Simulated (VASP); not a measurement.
# NaMgF3 (P4/mmm) in VASP: notebook

The runs below take NaMgF3 through single point, with PBEsol.

All numbers are computed with VASP 6.6.1; they aren't measurements. Logs are shortened: lines on timing, memory, paths and dates and some standing lists are left out, and cuts for length are marked.

## 1. The cell of the first run

The structure is tetragonal, space group P4/mmm (No. 123). The conventional cell has a = 4.267 Å, b = 4.267 Å, c = 3.793 Å, α = 90.00°, β = 90.00°, γ = 90.00°. Na (site symmetry 4/mmm) has 12 F at 2.85 to 3.02 Å and 8 Mg at 3.56 Å and 2 Na at 3.79 Å within 3.8 Å. Mg (site symmetry 4/mmm) has 6 F at 1.90 to 2.13 Å within 2.5 Å. Within 2.5 Å of F (site symmetry 4/mmm) lie 2 Mg at 1.90 Å. F (site symmetry mmm) has 2 Mg at 2.13 Å and 4 Na at 2.85 Å and 4 F at 2.85 Å within 2.9 Å.

## 2. Single point, PBEsol (strain +0.080 along x and y, -0.040 along z)

Contents of INCAR:

```
SYSTEM = NaMgF3
  PREC = Accurate
  ENCUT = 520
  EDIFF = 1E-6
  ISMEAR = 0
  SIGMA = 0.05
  LREAL = .False.
  LASPH = .True.
  NELM = 80
  ALGO = Normal
  ISIF = 2
  LWAVE = .False.
  LCHARG = .False.
  GGA = PS
  NBANDS = 23
```

Contents of KPOINTS:

```
Automatic mesh
0
Gamma
  6 6 6
  0 0 0
```

Contents of POSCAR:

```
NaMgF3
1.0
    4.2669061200      0.0000000000      0.0000000000
    0.0000000000      4.2669061200      0.0000000000
    0.0000000000      0.0000000000      3.7928054400
Na Mg F
1 1 3
Direct
    0.0000000000      0.0000000000      0.0000000000
    0.5000000000      0.5000000000      0.5000000000
    0.5000000000      0.5000000000      0.0000000000
    0.5000000000      0.0000000000      0.5000000000
    0.0000000000      0.5000000000      0.5000000000
```

Potentials or basis: VASP PAW PBE potentials, release 64 (Na_pv, Mg, F).

Command:

```
$ cat potpaw_PBE.64/Na_pv/POTCAR potpaw_PBE.64/Mg/POTCAR potpaw_PBE.64/F/POTCAR > POTCAR
$ mpirun -np 1 vasp_std > vasp.out
```

OUTCAR:

```text
SYSTEM = NaMgF3
   PREC = Accurate
   ENCUT = 520
   EDIFF = 1E-6
   ISMEAR = 0
   LREAL = .False.
   LASPH = .True.
   NELM = 80
   ISIF = 2
   GGA = PS

 ion  position               nearest neighbor table
   1  0.000  0.000  0.000-
   2  0.500  0.500  0.500-   3 1.90   3 1.90   5 2.13   4 2.13   4 2.13   5 2.13
   3  0.500  0.500  0.000-   2 1.90   2 1.90
   4  0.500  0.000  0.500-   2 2.13   2 2.13
   5  0.000  0.500  0.500-   2 2.13   2 2.13

  LATTYP: Found a simple tetragonal cell.
 ALAT       =     4.2669061200
 C/A-ratio  =     0.8888888889

  Lattice vectors:

 A1 = (   4.2669061200,   0.0000000000,   0.0000000000)
 A2 = (   0.0000000000,   4.2669061200,   0.0000000000)
 A3 = (   0.0000000000,   0.0000000000,   3.7928054400)

Analysis of symmetry for initial positions (statically):
=====================================================================
 Subroutine PRICEL returns:
 Original cell was already a primitive cell.

 Routine SETGRP: Setting up the symmetry group for a
 simple tetragonal supercell.

 Subroutine GETGRP returns: Found 16 space group operations
 (whereof 16 operations were pure point group operations)
 out of a pool of 16 trial point group operations.

The static configuration has the point symmetry D_4h.

Analysis of symmetry for dynamics (positions and initial velocities):
=====================================================================
 Subroutine PRICEL returns:
 Original cell was already a primitive cell.

 Routine SETGRP: Setting up the symmetry group for a
 simple tetragonal supercell.

 Subroutine GETGRP returns: Found 16 space group operations
 (whereof 16 operations were pure point group operations)
 out of a pool of 16 trial point group operations.

The dynamic configuration has the point symmetry D_4h.

 Subroutine INISYM returns: Found 16 space group operations
 (whereof 16 operations are pure point group operations),
 and found     1 'primitive' translations

----------------------------------------------------------------------------------------

                                     Primitive cell

  volume of cell :      69.0537

  direct lattice vectors                    reciprocal lattice vectors
     4.266906120  0.000000000  0.000000000     0.234361847  0.000000000  0.000000000
     0.000000000  4.266906120  0.000000000     0.000000000  0.234361847  0.000000000
     0.000000000  0.000000000  3.792805440     0.000000000  0.000000000  0.263657078

  length of vectors
     4.266906120  4.266906120  3.792805440     0.234361847  0.234361847  0.263657078

  position of ions in fractional coordinates (direct lattice)
     0.000000000  0.000000000  0.000000000
     0.500000000  0.500000000  0.500000000
     0.500000000  0.500000000  0.000000000
     0.500000000  0.000000000  0.500000000
     0.000000000  0.500000000  0.500000000

  ion indices of the primitive-cell ions
   primitive index   ion index
                 1           1
                 2           2
                 3           3
                 4           4
                 5           5

----------------------------------------------------------------------------------------

 KPOINTS: Automatic mesh

Automatic generation of k-mesh.
 Grid dimensions read from file:
 generate k-points for:    6    6    6

 Generating k-lattice:

  Cartesian coordinates                     Fractional coordinates (reciprocal lattice)
     0.039060308  0.000000000  0.000000000     0.166666667  0.000000000  0.000000000
     0.000000000  0.039060308  0.000000000     0.000000000  0.166666667  0.000000000
     0.000000000  0.000000000  0.043942846     0.000000000  0.000000000  0.166666667

  Length of vectors
     0.039060308  0.039060308  0.043942846

  Shift w.r.t. Gamma in fractional coordinates (k-lattice)
     0.000000000  0.000000000  0.000000000

 Subroutine IBZKPT returns following result:
 ===========================================

 Found     40 irreducible k-points:

 Following reciprocal coordinates:
            Coordinates               Weight
  0.000000  0.000000  0.000000      1.000000
  0.166667  0.000000  0.000000      4.000000
  0.333333  0.000000  0.000000      4.000000
  0.500000  0.000000  0.000000      2.000000
  0.166667  0.166667  0.000000      4.000000
  0.333333  0.166667  0.000000      8.000000
[... 16 lines left out ...]
  0.333333  0.000000  0.333333      8.000000
  0.500000  0.000000  0.333333      4.000000
 [... further k-points ...]
   k-points           NKPTS =     40   k-points in BZ     NKDIM =     40   number of bands    NBANDS=     23
   number of dos      NEDOS =    301   number of ions     NIONS =      5
   total plane-waves  NPLWV =  28672
   dimension x,y,z NGX =    32 NGY =   32 NGZ =   28
   dimension x,y,z NGXF=    64 NGYF=   64 NGZF=   56
   ions per type =               1   1   3
   NGX,Y,Z   is equivalent  to a cutoff of  12.47, 12.47, 12.27 a.u.
   NGXF,Y,Z  is equivalent  to a cutoff of  24.94, 24.94, 24.55 a.u.
 SYSTEM =  NaMgF3
   PREC   = accura    normal or accurate (medium, high low for compatibility)
   ISTART =      0    job   : 0-new  1-cont  2-samecut
   ICHARG =      2    charge: 1-file 2-atom 10-const
   ISPIN  =      1    spin polarized calculation?
   LNONCOLLINEAR =      F non collinear calculations
   LSORBIT =      F    spin-orbit coupling
   LASPH  =      T    aspherical Exc in radial PAW
   ENCUT  =  520.0 eV  38.22 Ry    6.18 a.u.   7.93  7.93  7.05*2*pi/ulx,y,z
   NELM   =     80;   NELMIN=  2; NELMDL= -5     # of ELM steps
   EDIFF  = 0.1E-05   stopping-criterion for ELM
   LREAL  =      F    real-space projection
   EDIFFG = 0.1E-04   stopping-criterion for IOM
   NSW    =      0    number of steps for IOM
   IBRION =     -1    ionic relax: 0-MD 1-quasi-New 2-CG
   NFREE  =      0    steps in history (QN), initial steepest desc. (CG)
   ISIF   =      2    stress and relaxation
   ISYM   =      2    0-nonsym 1-usesym 2-fastsym
   POTIM  = 0.5000    time-step for ionic-motion
   TEBEG  =    0.0;   TEEND  =   0.0 temperature during run
   PSTRESS=    0.0 pullay stress
   NELECT =      30.0000    total number of electrons
   NUPDOWN=      -1.0000    fix difference up-down
   EMIN   =  10.00;   EMAX   =-10.00  energy-range for DOS
   EFERMI =   0.00;   METHOD = LEGACY
   ISMEAR =     0;   SIGMA  =   0.05  broadening in eV -4-tet -1-fermi 0-gaus
   EFERMI_NEDOS =   21; number of points for ismear=-14 and -15
   IALGO  =     38    algorithm
   IMIX   =      4    mixing-type and parameters
     AMIX     =   0.40;   BMIX     =  1.00
     AMIX_MAG =   1.60;   BMIX_MAG =  1.00
  volume/ion in A,a.u.               =      13.81        93.20
  Fermi-wavevector in a.u.,A,eV,Ry     =   1.239899  2.343070 20.916913  1.537350
  Thomas-Fermi vector in A             =   2.374363
   LORBIT       =      0    0 simple, 1 ext, 2 COOP (PROOUT), +10 PAW based schemes
   GGA     = PS    functional components
   LHFCALC =     F    Hartree Fock is set to
   AEXX    =    0.0000 exact exchange contribution
   IVDW    =     0    specifies the selected vdW correction
   LEPSILON=     F    determine dielectric tensor
   LRPA    =     F    only Hartree local field effects (RPA)
 non-spin polarized calculation
 Gauss-broadening in eV      SIGMA  =   0.05
  energy-cutoff  :      520.00
  volume of cell :       69.05
 maximum number of plane-waves:      1896
 NGX is ok and might be reduce to    32
   NGX = 15   NGY = 15   NGZ = 15

 number of electron      29.9999943 magnetization

 Free energy of the ion-electron system (eV)
  ---------------------------------------------------
  ext. energy  EPLUGINS =         0.00000000
  ---------------------------------------------------
  free energy    TOTEN  =       -24.59881651 eV

  energy without entropy =      -24.59881651  energy(sigma->0) =      -24.59881651

 E-fermi :  -2.0440     XC(G=0):  -8.8029

 val. band max:       -2.2913183029   @ k =   0.5000   0.5000   0.5000
 cond. band min:       3.0436557237   @ k =   0.0000   0.0000   0.0000
 fundamental gap:      5.3349740266
 Fermi energy:        -2.0439732627

 k-point     1 :       0.0000    0.0000    0.0000
  band No.  band energies     occupation
      1     -22.6074      2.00000
      2     -22.6074      2.00000
      3     -22.6057      2.00000
      4     -22.3474      2.00000
      5     -21.5089      2.00000
      6     -21.3525      2.00000
[... 15 lines left out ...]
     22      12.2847      0.00000
     23      13.2734      0.00000

 k-point     2 :       0.1667    0.0000    0.0000
  band No.  band energies     occupation
      1     -22.6235      2.00000
      2     -22.6073      2.00000
      3     -22.6056      2.00000
      4     -22.3168      2.00000
      5     -21.5056      2.00000
      6     -21.3665      2.00000
[... 15 lines left out ...]
     22      12.7186      0.00000
     23      13.0877      0.00000

 k-point     3 :       0.3333    0.0000    0.0000
  band No.  band energies     occupation
      1     -22.6494      2.00000
      2     -22.6071      2.00000
      3     -22.6053      2.00000
      4     -22.2606      2.00000
      5     -21.4945      2.00000
      6     -21.3998      2.00000
[... 15 lines left out ...]
     22      12.8601      0.00000
     23      14.3101      0.00000

 k-point     4 :       0.5000    0.0000    0.0000
  band No.  band energies     occupation
      1     -22.6604      2.00000
      2     -22.6069      2.00000
      3     -22.6052      2.00000
      4     -22.2337      2.00000
      5     -21.4857      2.00000
      6     -21.4210      2.00000
[... 15 lines left out ...]
     22      12.7733      0.00000
     23      14.4081      0.00000

 k-point     5 :       0.1667    0.1667    0.0000
  band No.  band energies     occupation
      1     -22.6281      2.00000
      2     -22.6125      2.00000
      3     -22.6054      2.00000
      4     -22.2943      2.00000
      5     -21.5008      2.00000
      6     -21.3798      2.00000
[... 15 lines left out ...]
     22      13.0234      0.00000
     23      13.0278      0.00000

 k-point     6 :       0.3333    0.1667    0.0000
  band No.  band energies     occupation
      1     -22.6442      2.00000
      2     -22.6132      2.00000
      3     -22.6052      2.00000
      4     -22.2503      2.00000
      5     -21.4886      2.00000
      6     -21.4098      2.00000
[... 15 lines left out ...]
     22      12.9102      0.00000
     23      14.3677      0.00000

 k-point     7 :       0.5000    0.1667    0.0000
  band No.  band energies     occupation
      1     -22.6524      2.00000
      2     -22.6124      2.00000
      3     -22.6050      2.00000
      4     -22.2287      2.00000
      5     -21.4785      2.00000
      6     -21.4298      2.00000
[... 353 lines left out ...]
     22      12.6454      0.00000
     23      13.5461      0.00000

 k-point    21 :       0.0000    0.0000    0.3333
  band No.  band energies     occupation
      1     -22.6420      2.00000
      2     -22.6060      2.00000
      3     -22.6060      2.00000
      4     -22.1944      2.00000
      5     -21.5717      2.00000
      6     -21.3418      2.00000
[... 15 lines left out ...]
     22      12.8713      0.00000
     23      12.8713      0.00000

 k-point    22 :       0.1667    0.0000    0.3333
  band No.  band energies     occupation
      1     -22.6393      2.00000
      2     -22.6122      2.00000
      3     -22.6059      2.00000
      4     -22.1823      2.00000
      5     -21.5586      2.00000
      6     -21.3582      2.00000
[... 15 lines left out ...]
     22      12.8574      0.00000
     23      13.0531      0.00000

 k-point    23 :       0.3333    0.0000    0.3333
  band No.  band energies     occupation
      1     -22.6343      2.00000
      2     -22.6234      2.00000
      3     -22.6057      2.00000
      4     -22.1586      2.00000
      5     -21.5204      2.00000
      6     -21.4030      2.00000
[... 15 lines left out ...]
     22      12.7126      0.00000
     23      13.4923      0.00000

 k-point    24 :       0.5000    0.0000    0.3333
  band No.  band energies     occupation
      1     -22.6334      2.00000
      2     -22.6270      2.00000
      3     -22.6055      2.00000
      4     -22.1470      2.00000
      5     -21.4682      2.00000
      6     -21.4586      2.00000
[... 15 lines left out ...]
     22      13.2217      0.00000
     23      13.9824      0.00000

 [... further k-points ...]

------------------------ aborting loop because EDIFF is reached ----------------------------------------

  FORCE on cell =-STRESS in cart. coord.  units (eV):
  Direction    XX          YY          ZZ          XY          YZ          ZX
  --------------------------------------------------------------------------------------
  -------------------------------------------------------------------------------------
  Total       -4.4011900     -4.4011900     -0.2940672      0.0000000     -0.0000000      0.0000000
  in kB     -102.1160393   -102.1160393     -6.8229228      0.0000000     -0.0000000      0.0000000
  external PRESSURE =     -70.3516671 kB  Pullay stress =       0.0000000 kB

 VOLUME and BASIS-vectors are now :
 -----------------------------------------------------------------------------
  energy-cutoff  :      520.00
  volume of cell :       69.05
      direct lattice vectors                 reciprocal lattice vectors
     4.266906120  0.000000000  0.000000000     0.234361847  0.000000000  0.000000000
     0.000000000  4.266906120  0.000000000     0.000000000  0.234361847  0.000000000
     0.000000000  0.000000000  3.792805440     0.000000000  0.000000000  0.263657078

 POSITION                                       TOTAL-FORCE (eV/Angst)
 -----------------------------------------------------------------------------------
      0.00000      0.00000      0.00000         0.000000      0.000000      0.000000
      2.13345      2.13345      1.89640         0.000000      0.000000      0.000000
      2.13345      2.13345      0.00000         0.000000      0.000000      0.000000
      2.13345      0.00000      1.89640         0.000000      0.000000      0.000000
      0.00000      2.13345      1.89640         0.000000      0.000000      0.000000
 -----------------------------------------------------------------------------------
    total drift:                                0.000000     -0.000000     -0.000000

  FREE ENERGIE OF THE ION-ELECTRON SYSTEM (eV)
  ---------------------------------------------------
  free  energy   TOTEN  =       -24.5988165147 eV

  energy  without entropy=      -24.5988165147  energy(sigma->0) =      -24.59881651
```

Wall time 20 s (1 thread of Intel Xeon 6975P-C (Granite Rapids), shared host); peak memory 0.2 GiB.

Results:

- Free energy: -24.5988 eV
- Pressure: -7.0 GPa
- Band gap on the k mesh: 5.33 eV (least direct gap 5.66 eV)

Caveat: the cell differs from its parent crystal (strain +0.080 along x and y, -0.040 along z); the cell stands under tension; the PAW data sets were made with another functional, which shifts forces and pressure a little. A k mesh can miss the band edges.

(Part 1 of 2 ends here.)
